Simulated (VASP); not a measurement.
# Hf2AlC (Amm2) in VASP: single point with PBE

Aim: the single point of Hf2AlC with PBE.

All numbers are computed with VASP 6.6.1; they aren't measurements. Logs are shortened: lines on timing, memory, paths and dates and some standing lists are left out, and cuts for length are marked.

**1. The cell of the first run**

Symmetry: Amm2, No. 38, orthorhombic system. Conventional cell: a = 3.615 Å, b = 3.570 Å, c = 9.524 Å, α = 90.00°, β = 90.00°, γ = 90.00°. Around Hf (site symmetry mm2) lie 4 C at 2.62 Å and 3 Al at 2.62 to 2.79 Å. Hf (site symmetry mm2) has 3 C at 2.61 to 2.79 Å and 4 Al at 2.62 Å as nearest neighbours. Around Al (site symmetry mm2) lie 2 C at 2.35 Å and 5 Hf at 2.62 Å. Around C (site symmetry mm2) lie 2 Al at 2.35 Å and 5 Hf at 2.61 to 2.62 Å.

The cell comes from a database or a generator and needn't be the stable form of this composition.

**2. Single point, PBE (Si replaced by C, lengths x 0.964, strained and moved within the space group)**

INCAR

```
SYSTEM = Hf2AlC
PREC     = Accurate       ! precision mode
ENCUT    = 520            ! plane-wave cutoff, eV
EDIFF    = 1E-6           ! SCF threshold, eV
ISMEAR   = 0              ! smearing method
SIGMA    = 0.1            ! smearing width, eV
LREAL    = .False.        ! projectors in reciprocal space
LASPH    = .True.         ! aspherical terms in the spheres
NELM     = 100            ! most SCF steps
ALGO     = Normal         ! electronic algorithm
ISIF     = 2              ! what is computed and relaxed
LWAVE    = .False.        ! write WAVECAR
LCHARG   = .False.        ! write CHGCAR
GGA      = PE             ! functional
NBANDS   = 22             ! bands
```

KPOINTS

```
Automatic mesh
0
Gamma
  6 6 6
  0 0 0
```

POSCAR

```
Hf2AlC
1.0
    3.6147784063      0.0000000000      0.0000000000
    0.0000000000      1.7849573707      4.7621940692
    0.0000000000     -1.7849573707      4.7621940692
Hf Al C
2 1 1
Direct
    0.5000000000      0.1461790000      0.1461790000
    0.0000000000      0.8533300000      0.8533300000
    0.5000000000      0.4216630000      0.4216630000
    0.0000000000      0.5788280000      0.5788280000
```

Potentials or basis: VASP PAW PBE potentials, release 64 (Hf_pv, Al, C).

Run with:

```sh
$ cat potpaw_PBE.64/Hf_pv/POTCAR potpaw_PBE.64/Al/POTCAR potpaw_PBE.64/C/POTCAR > POTCAR
$ mpirun -np 1 vasp_std > vasp.out
```

OUTCAR:

```text
SYSTEM = Hf2AlC
   PREC = Accurate
   ENCUT = 520
   EDIFF = 1E-6
   ISMEAR = 0
   LREAL = .False.
   LASPH = .True.
   NELM = 100
   ISIF = 2
   GGA = PE

 ion  position               nearest neighbor table
   1  0.500  0.146  0.146-   4 2.62   4 2.62   4 2.62   4 2.62   3 2.62   3 2.79   3 2.79   2 3.22
                             2 3.22   2 3.22   2 3.22   2 3.32   2 3.32
   2  0.000  0.853  0.853-   4 2.61   3 2.62   3 2.62   3 2.62   3 2.62   4 2.79   4 2.79   1 3.22
                             1 3.22   1 3.22   1 3.22   1 3.32   1 3.32
   3  0.500  0.422  0.422-   4 2.35   4 2.35   2 2.62   2 2.62   2 2.62   2 2.62   1 2.62   1 2.79
                             1 2.79
   4  0.000  0.579  0.579-   3 2.35   3 2.35   2 2.61   1 2.62   1 2.62   1 2.62   1 2.62   2 2.79
                             2 2.79

  LATTYP: Found a base centered orthorhombic cell.
 ALAT       =     3.5699147414
 B/A-ratio  =     2.6679595532
 C/A-ratio  =     1.0125671530

  Lattice vectors:

 A1 = (   0.0000000000,   1.7849573707,  -4.7621940692)
 A2 = (   0.0000000000,   1.7849573707,   4.7621940692)
 A3 = (   3.6147784063,   0.0000000000,   0.0000000000)

Analysis of symmetry for initial positions (statically):
=====================================================================
 Subroutine PRICEL returns:
 Original cell was already a primitive cell.

 Routine SETGRP: Setting up the symmetry group for a
 base centered orthorhombic supercell.

 Subroutine GETGRP returns: Found  4 space group operations
 (whereof  4 operations were pure point group operations)
 out of a pool of  8 trial point group operations.

The static configuration has the point symmetry C_2v.

Analysis of symmetry for dynamics (positions and initial velocities):
=====================================================================
 Subroutine PRICEL returns:
 Original cell was already a primitive cell.

 Routine SETGRP: Setting up the symmetry group for a
 base centered orthorhombic supercell.

 Subroutine GETGRP returns: Found  4 space group operations
 (whereof  4 operations were pure point group operations)
 out of a pool of  8 trial point group operations.

The dynamic configuration has the point symmetry C_2v.

 Subroutine INISYM returns: Found  4 space group operations
 (whereof  4 operations are pure point group operations),
 and found     1 'primitive' translations

----------------------------------------------------------------------------------------

[... 92 lines left out ...]
   LSORBIT =      F    spin-orbit coupling
   LASPH  =      T    aspherical Exc in radial PAW
   ENCUT  =  520.0 eV  38.22 Ry    6.18 a.u.   6.72  9.46  9.46*2*pi/ulx,y,z
   NELM   =    100;   NELMIN=  2; NELMDL= -5     # of ELM steps
   EDIFF  = 0.1E-05   stopping-criterion for ELM
   LREAL  =      F    real-space projection
   EDIFFG = 0.1E-04   stopping-criterion for IOM
   NSW    =      0    number of steps for IOM
   IBRION =     -1    ionic relax: 0-MD 1-quasi-New 2-CG
   NFREE  =      0    steps in history (QN), initial steepest desc. (CG)
   ISIF   =      2    stress and relaxation
   ISYM   =      2    0-nonsym 1-usesym 2-fastsym
   POTIM  = 0.5000    time-step for ionic-motion
   TEBEG  =    0.0;   TEEND  =   0.0 temperature during run
   PSTRESS=    0.0 pullay stress
   NELECT =      27.0000    total number of electrons
   NUPDOWN=      -1.0000    fix difference up-down
   EMIN   =  10.00;   EMAX   =-10.00  energy-range for DOS
   EFERMI =   0.00;   METHOD = LEGACY
   ISMEAR =     0;   SIGMA  =   0.10  broadening in eV -4-tet -1-fermi 0-gaus
   EFERMI_NEDOS =   21; number of points for ismear=-14 and -15
   IALGO  =     38    algorithm
   IMIX   =      4    mixing-type and parameters
     AMIX     =   0.40;   BMIX     =  1.00
     AMIX_MAG =   1.60;   BMIX_MAG =  1.00
  volume/ion in A,a.u.               =      15.36       103.68
  Fermi-wavevector in a.u.,A,eV,Ry     =   1.244554  2.351867 21.074277  1.548916
  Thomas-Fermi vector in A             =   2.378816
   LORBIT       =      0    0 simple, 1 ext, 2 COOP (PROOUT), +10 PAW based schemes
   GGA     = PE    functional components
   LHFCALC =     F    Hartree Fock is set to
   AEXX    =    0.0000 exact exchange contribution
   IVDW    =     0    specifies the selected vdW correction
   LEPSILON=     F    determine dielectric tensor
   LRPA    =     F    only Hartree local field effects (RPA)
 non-spin polarized calculation
 Gauss-broadening in eV      SIGMA  =   0.10
  energy-cutoff  :      520.00
  volume of cell :       61.45
 maximum number of plane-waves:      1678
 NGX is ok and might be reduce to    28
   NGX = 13   NGY = 19   NGZ = 19

 number of electron      27.0000004 magnetization

 Free energy of the ion-electron system (eV)
  ---------------------------------------------------
  ext. energy  EPLUGINS =         0.00000000
  ---------------------------------------------------
  free energy    TOTEN  =       -33.20660866 eV

  energy without entropy =      -33.19725886  energy(sigma->0) =      -33.20193376

 E-fermi :   6.2890     XC(G=0): -11.6246

 val. band max:        6.2399926091   @ k =   0.1667   0.3333   0.0000
 cond. band min:       6.3458638706   @ k =   0.1667   0.5000   0.1667
 fundamental gap:      0.1058712615
 Fermi energy:         6.2889832630

 k-point     1 :       0.0000    0.0000    0.0000
  band No.  band energies     occupation
      1     -24.2335      2.00000
      2     -24.1556      2.00000
      3     -24.1394      2.00000
      4     -23.7391      2.00000
      5     -23.7379      2.00000
      6     -23.6597      2.00000
[... 589 lines left out ...]
     21      11.1707      0.00000
     22      13.3662      0.00000

 [... further k-points ...]
[... 5 lines left out ...]
  --------------------------------------------------------------------------------------
  -------------------------------------------------------------------------------------
  Total       -3.3210165      0.4878945     -0.4725021      0.0000000      0.0000000      0.0000000
  in kB      -86.5834724     12.7200819    -12.3187801      0.0000000      0.0000000      0.0000000
  external PRESSURE =     -28.7273902 kB  Pullay stress =       0.0000000 kB

 VOLUME and BASIS-vectors are now :
 -----------------------------------------------------------------------------
  energy-cutoff  :      520.00
  volume of cell :       61.45
      direct lattice vectors                 reciprocal lattice vectors
     3.614778406  0.000000000  0.000000000     0.276642131  0.000000000  0.000000000
     0.000000000  1.784957371  4.762194069     0.000000000  0.280118735  0.104993621
     0.000000000 -1.784957371  4.762194069     0.000000000 -0.280118735  0.104993621

 POSITION                                       TOTAL-FORCE (eV/Angst)
 -----------------------------------------------------------------------------------
      1.80739      0.00000      1.39227         0.000000      0.000000     -0.839115
      0.00000      0.00000      8.12745         0.000000      0.000000     -0.721757
      1.80739      0.00000      4.01608         0.000000      0.000000      1.722595
      0.00000      0.00000      5.51298         0.000000      0.000000     -0.161723
 -----------------------------------------------------------------------------------
    total drift:                                0.000000      0.000000     -0.000429

  FREE ENERGIE OF THE ION-ELECTRON SYSTEM (eV)
  ---------------------------------------------------
  free  energy   TOTEN  =       -33.2066086566 eV

  energy  without entropy=      -33.1972588555  energy(sigma->0) =      -33.20193376
```

It took 46 s on 1 thread of Intel Xeon Platinum 8488C (Sapphire Rapids), shared host; peak memory 0.24 GiB.

Results:

```yaml
Free_energy: -33.2066 eV
Pressure: -2.9 GPa
Largest_force: 1.723 eV/Å
Band_gap_on_the_k_mesh: none (metal or under the smearing width)
```

Forces on the atoms (eV/Å):
```
Hf   0.000  0.000 -0.839
Hf   0.000  0.000 -0.722
Al   0.000  0.000  1.723
C    0.000  0.000 -0.162
```

Caveat: forces of over 1 eV/Å show positions far from the minimum, so gaps and moduli don't describe the material at rest. The run has no spin-orbit coupling, so splittings on Hf are missing.
